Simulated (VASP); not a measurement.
# InGaSe (P6_3mc) in VASP: single point with PBE

Aim: the single point of InGaSe with PBE.

All numbers are computed with VASP 6.6.1; they aren't measurements. Logs are shortened: lines on timing, memory, paths and dates and some standing lists are left out, and cuts for length are marked.

### 1 The cell of the first run

The typed cell holds 6 atoms: a = 5.489 Å, b = 5.489 Å, c = 5.645 Å, α = 90.00°, β = 90.00°, γ = 120.00°.

The cell was generated, and may not be a known phase.

### 2 Single point, PBE

The input, INCAR:

```
SYSTEM = InGaSe
ALGO     = Normal         ! electronic algorithm
EDIFF    = 1E-7           ! SCF threshold, eV
ENCUT    = 520            ! plane-wave cutoff, eV
GGA      = PE             ! functional
ISIF     = 2              ! what is computed and relaxed
ISMEAR   = 0              ! smearing method
LASPH    = .True.         ! aspherical terms in the spheres
LCHARG   = .False.        ! write CHGCAR
LREAL    = .False.        ! projectors in reciprocal space
LWAVE    = .False.        ! write WAVECAR
NBANDS   = 41             ! bands
NELM     = 60             ! most SCF steps
PREC     = Accurate       ! precision mode
SIGMA    = 0.1            ! smearing width, eV
```

The input, KPOINTS:

```
k-points
0
Gamma
  6 6 4
  0 0 0
```

The input, POSCAR:

```
InGaSe
1.0
    5.4892830555      0.0000000000      0.0000000000
   -2.7446415278      4.7538585746      0.0000000000
    0.0000000000      0.0000000000      5.6445339677
In Ga Se
2 2 2
Direct
    0.3333333333      0.6666666667      0.6688908525
    0.6666666667      0.3333333333      0.1688908525
    0.0000000000      0.0000000000      0.6693565241
    0.0000000000      0.0000000000      0.1693565241
    0.6666666667      0.3333333333      0.6689526333
    0.3333333333      0.6666666667      0.1689526333
```

Potentials or basis: VASP PAW PBE potentials, release 64 (In_d, Ga_d, Se).

Started as:

```sh
cat potpaw_PBE.64/In_d/POTCAR potpaw_PBE.64/Ga_d/POTCAR potpaw_PBE.64/Se/POTCAR > POTCAR
mpirun -np 1 vasp_std > vasp.out
```

OUTCAR:

```text
SYSTEM = InGaSe
   EDIFF = 1E-7
   ENCUT = 520
   GGA = PE
   ISIF = 2
   ISMEAR = 0
   LASPH = .True.
   LREAL = .False.
   NELM = 60
   PREC = Accurate

 ion  position               nearest neighbor table
   1  0.333  0.667  0.669-   6 2.82   6 2.82   5 3.17   5 3.17   5 3.17   3 3.17   3 3.17   3 3.17

   2  0.667  0.333  0.169-   5 2.82   5 2.82   6 3.17   6 3.17   6 3.17   4 3.17   4 3.17   4 3.17

   3  0.000  0.000  0.669-   4 2.82   4 2.82   1 3.17   1 3.17   1 3.17
   4  0.000  0.000  0.169-   3 2.82   3 2.82   2 3.17   2 3.17   2 3.17
   5  0.667  0.333  0.669-   2 2.82   2 2.82   1 3.17   1 3.17   1 3.17
   6  0.333  0.667  0.169-   1 2.82   1 2.82   2 3.17   2 3.17   2 3.17

  LATTYP: Found a hexagonal cell.
 ALAT       =     5.4892830555
 C/A-ratio  =     1.0282825481

  Lattice vectors:

 A1 = (   5.4892830555,   0.0000000000,   0.0000000000)
 A2 = (  -2.7446415278,   4.7538585746,   0.0000000000)
 A3 = (   0.0000000000,   0.0000000000,   5.6445339677)

Analysis of symmetry for initial positions (statically):
=====================================================================
 Subroutine PRICEL returns:
 Original cell was already a primitive cell.

 Routine SETGRP: Setting up the symmetry group for a
 hexagonal supercell.

 Subroutine GETGRP returns: Found 12 space group operations
 (whereof  6 operations were pure point group operations)
 out of a pool of 24 trial point group operations.

The static configuration has the point symmetry C_3v.
 The point group associated with its full space group is C_6v.

Analysis of symmetry for dynamics (positions and initial velocities):
=====================================================================
 Subroutine PRICEL returns:
 Original cell was already a primitive cell.

 Routine SETGRP: Setting up the symmetry group for a
 hexagonal supercell.

 Subroutine GETGRP returns: Found 12 space group operations
 (whereof  6 operations were pure point group operations)
 out of a pool of 24 trial point group operations.

The dynamic configuration has the point symmetry C_3v.
 The point group associated with its full space group is C_6v.

 Subroutine INISYM returns: Found 12 space group operations
 (whereof  6 operations are pure point group operations),
 and found     1 'primitive' translations

[... 98 lines left out ...]
   EDIFF  = 0.1E-06   stopping-criterion for ELM
   LREAL  =      F    real-space projection
   EDIFFG = 0.1E-05   stopping-criterion for IOM
   NSW    =      0    number of steps for IOM
   IBRION =     -1    ionic relax: 0-MD 1-quasi-New 2-CG
   NFREE  =      0    steps in history (QN), initial steepest desc. (CG)
   ISIF   =      2    stress and relaxation
   ISYM   =      2    0-nonsym 1-usesym 2-fastsym
   POTIM  = 0.5000    time-step for ionic-motion
   TEBEG  =    0.0;   TEEND  =   0.0 temperature during run
   PSTRESS=    0.0 pullay stress
   NELECT =      64.0000    total number of electrons
   NUPDOWN=      -1.0000    fix difference up-down
   EMIN   =  10.00;   EMAX   =-10.00  energy-range for DOS
   EFERMI =   0.00;   METHOD = LEGACY
   ISMEAR =     0;   SIGMA  =   0.10  broadening in eV -4-tet -1-fermi 0-gaus
   EFERMI_NEDOS =   21; number of points for ismear=-14 and -15
   IALGO  =     38    algorithm
   IMIX   =      4    mixing-type and parameters
     AMIX     =   0.40;   BMIX     =  1.00
     AMIX_MAG =   1.60;   BMIX_MAG =  1.00
  volume/ion in A,a.u.               =      24.55       165.67
  Fermi-wavevector in a.u.,A,eV,Ry     =   1.239952  2.343169 20.918694  1.537481
  Thomas-Fermi vector in A             =   2.374413
   LORBIT       =      0    0 simple, 1 ext, 2 COOP (PROOUT), +10 PAW based schemes
   GGA     = PE    functional components
   LHFCALC =     F    Hartree Fock is set to
   AEXX    =    0.0000 exact exchange contribution
   IVDW    =     0    specifies the selected vdW correction
   LEPSILON=     F    determine dielectric tensor
   LRPA    =     F    only Hartree local field effects (RPA)
 non-spin polarized calculation
 Gauss-broadening in eV      SIGMA  =   0.10
  energy-cutoff  :      520.00
  volume of cell :      147.30
 maximum number of plane-waves:      3996
 NGX is ok and might be reduce to    42
   NGX = 21   NGY = 21   NGZ = 21

 number of electron      64.0000024 magnetization

 Free energy of the ion-electron system (eV)
  ---------------------------------------------------
  ext. energy  EPLUGINS =         0.00000000
  ---------------------------------------------------
  free energy    TOTEN  =       -18.72807172 eV

  energy without entropy =      -18.71704861  energy(sigma->0) =      -18.72256016

 E-fermi :   5.2818     XC(G=0):  -9.9073

 val. band max:        5.2633104650   @ k =   0.1667   0.0000   0.5000
 cond. band min:       5.3330034627   @ k =   0.5000   0.0000   0.2500
 fundamental gap:      0.0696929978
 Fermi energy:         5.2818482208

 k-point     1 :       0.0000    0.0000    0.0000
  band No.  band energies     occupation
      1      -9.8915      2.00000
      2      -9.7896      2.00000
      3      -9.7896      2.00000
      4      -9.7872      2.00000
      5      -9.7872      2.00000
      6      -9.7701      2.00000
[... 913 lines left out ...]
     40       9.1942      0.00000
     41       9.7709      0.00000

------------------------ aborting loop because EDIFF is reached ----------------------------------------

  FORCE on cell =-STRESS in cart. coord.  units (eV):
  Direction    XX          YY          ZZ          XY          YZ          ZX
  --------------------------------------------------------------------------------------
  -------------------------------------------------------------------------------------
  Total        0.0108533      0.0108533      0.0434809     -0.0000000      0.0000000      0.0000000
  in kB        0.1180546      0.1180546      0.4729541     -0.0000000      0.0000000      0.0000000
  external PRESSURE =       0.2363544 kB  Pullay stress =       0.0000000 kB

 VOLUME and BASIS-vectors are now :
 -----------------------------------------------------------------------------
  energy-cutoff  :      520.00
  volume of cell :      147.30
      direct lattice vectors                 reciprocal lattice vectors
     5.489283055  0.000000000  0.000000000     0.182173153  0.105177719  0.000000000
    -2.744641528  4.753858575  0.000000000     0.000000000  0.210355437  0.000000000
     0.000000000  0.000000000  5.644533968     0.000000000  0.000000000  0.177162544

 POSITION                                       TOTAL-FORCE (eV/Angst)
 -----------------------------------------------------------------------------------
     -0.00000      3.16924      3.77558        -0.000000      0.000000      0.001026
      2.74464      1.58462      0.95331         0.000000     -0.000000      0.001026
      0.00000      0.00000      3.77821         0.000000     -0.000000     -0.000655
      0.00000      0.00000      0.95594        -0.000000     -0.000000     -0.000655
      2.74464      1.58462      3.77593        -0.000000     -0.000000     -0.000370
     -0.00000      3.16924      0.95366         0.000000     -0.000000     -0.000370
 -----------------------------------------------------------------------------------
    total drift:                               -0.000000     -0.000000      0.000388

  FREE ENERGIE OF THE ION-ELECTRON SYSTEM (eV)
  ---------------------------------------------------
  free  energy   TOTEN  =       -18.7280717159 eV

  energy  without entropy=      -18.7170486138  energy(sigma->0) =      -18.72256016
```

OSZICAR:

```text
N       E                     dE             d eps       ncg     rms          rms(c)
DAV:   1     0.599591336055E+03    0.59959E+03   -0.29223E+04  1787   0.220E+03
DAV:   2     0.774276682625E+02   -0.52216E+03   -0.50403E+03  1754   0.563E+02
DAV:   3    -0.129864443383E+02   -0.90414E+02   -0.86687E+02  2012   0.201E+02
DAV:   4    -0.189218542481E+02   -0.59354E+01   -0.58486E+01  2138   0.487E+01
DAV:   5    -0.191030268049E+02   -0.18117E+00   -0.18076E+00  2255   0.932E+00    0.614E+00
DAV:   6    -0.187289934219E+02    0.37403E+00   -0.67678E-01  2359   0.103E+01    0.343E+00
DAV:   7    -0.187302561619E+02   -0.12627E-02   -0.29502E-01  2522   0.308E+00    0.111E+00
DAV:   8    -0.187281318036E+02    0.21244E-02   -0.28465E-02  2368   0.132E+00    0.446E-01
DAV:   9    -0.187280797019E+02    0.52102E-04   -0.66005E-03  2255   0.727E-01    0.190E-01
DAV:  10    -0.187280457229E+02    0.33979E-04   -0.10352E-03  2583   0.289E-01    0.143E-01
DAV:  11    -0.187280783797E+02   -0.32657E-04   -0.21747E-04  2736   0.104E-01    0.203E-02
DAV:  12    -0.187280726297E+02    0.57500E-05   -0.26673E-05  2312   0.691E-02    0.139E-02
DAV:  13    -0.187280718257E+02    0.80396E-06   -0.40681E-06  2062   0.118E-02    0.344E-03
DAV:  14    -0.187280720860E+02   -0.26029E-06   -0.89084E-07  2228   0.118E-02    0.291E-03
DAV:  15    -0.187280717278E+02    0.35826E-06   -0.22523E-07  1443   0.469E-03    0.738E-04
DAV:  16    -0.187280717159E+02    0.11829E-07   -0.43333E-08  1109   0.150E-03
   1 F= -.18728072E+02 E0= -.18722560E+02  d E =-.110231E-01
```

stdout:

```text
POSCAR found type information on POSCAR InGaSe
 POSCAR found :  3 types and       6 ions
 scaLAPACK will be used
 LDA part: xc-table for (Slater+PW92), standard interpolation
 POSCAR, INCAR and KPOINTS ok, starting setup
 FFT: planning ... GRIDC
 FFT: planning ... GRID_SOFT
 FFT: planning ... GRID
 WAVECAR not read
 entering main loop
```

Wall time 2.4 min (1 thread of Intel Xeon Platinum 8488C (Sapphire Rapids), shared host); peak memory 0.32 GiB.

Results:

| Quantity | Value |
| --- | --- |
| Free energy | -18.7281 eV |
| Pressure | 0.0 GPa |
| Band gap on the k mesh | zero (bands 32 and 33 overlap by 1.71 eV) |

Caveat: spin-orbit coupling is left out, which moves the levels of the heavy elements.

The gap in the log of VASP goes by the Fermi energy; the results here count the filled bands.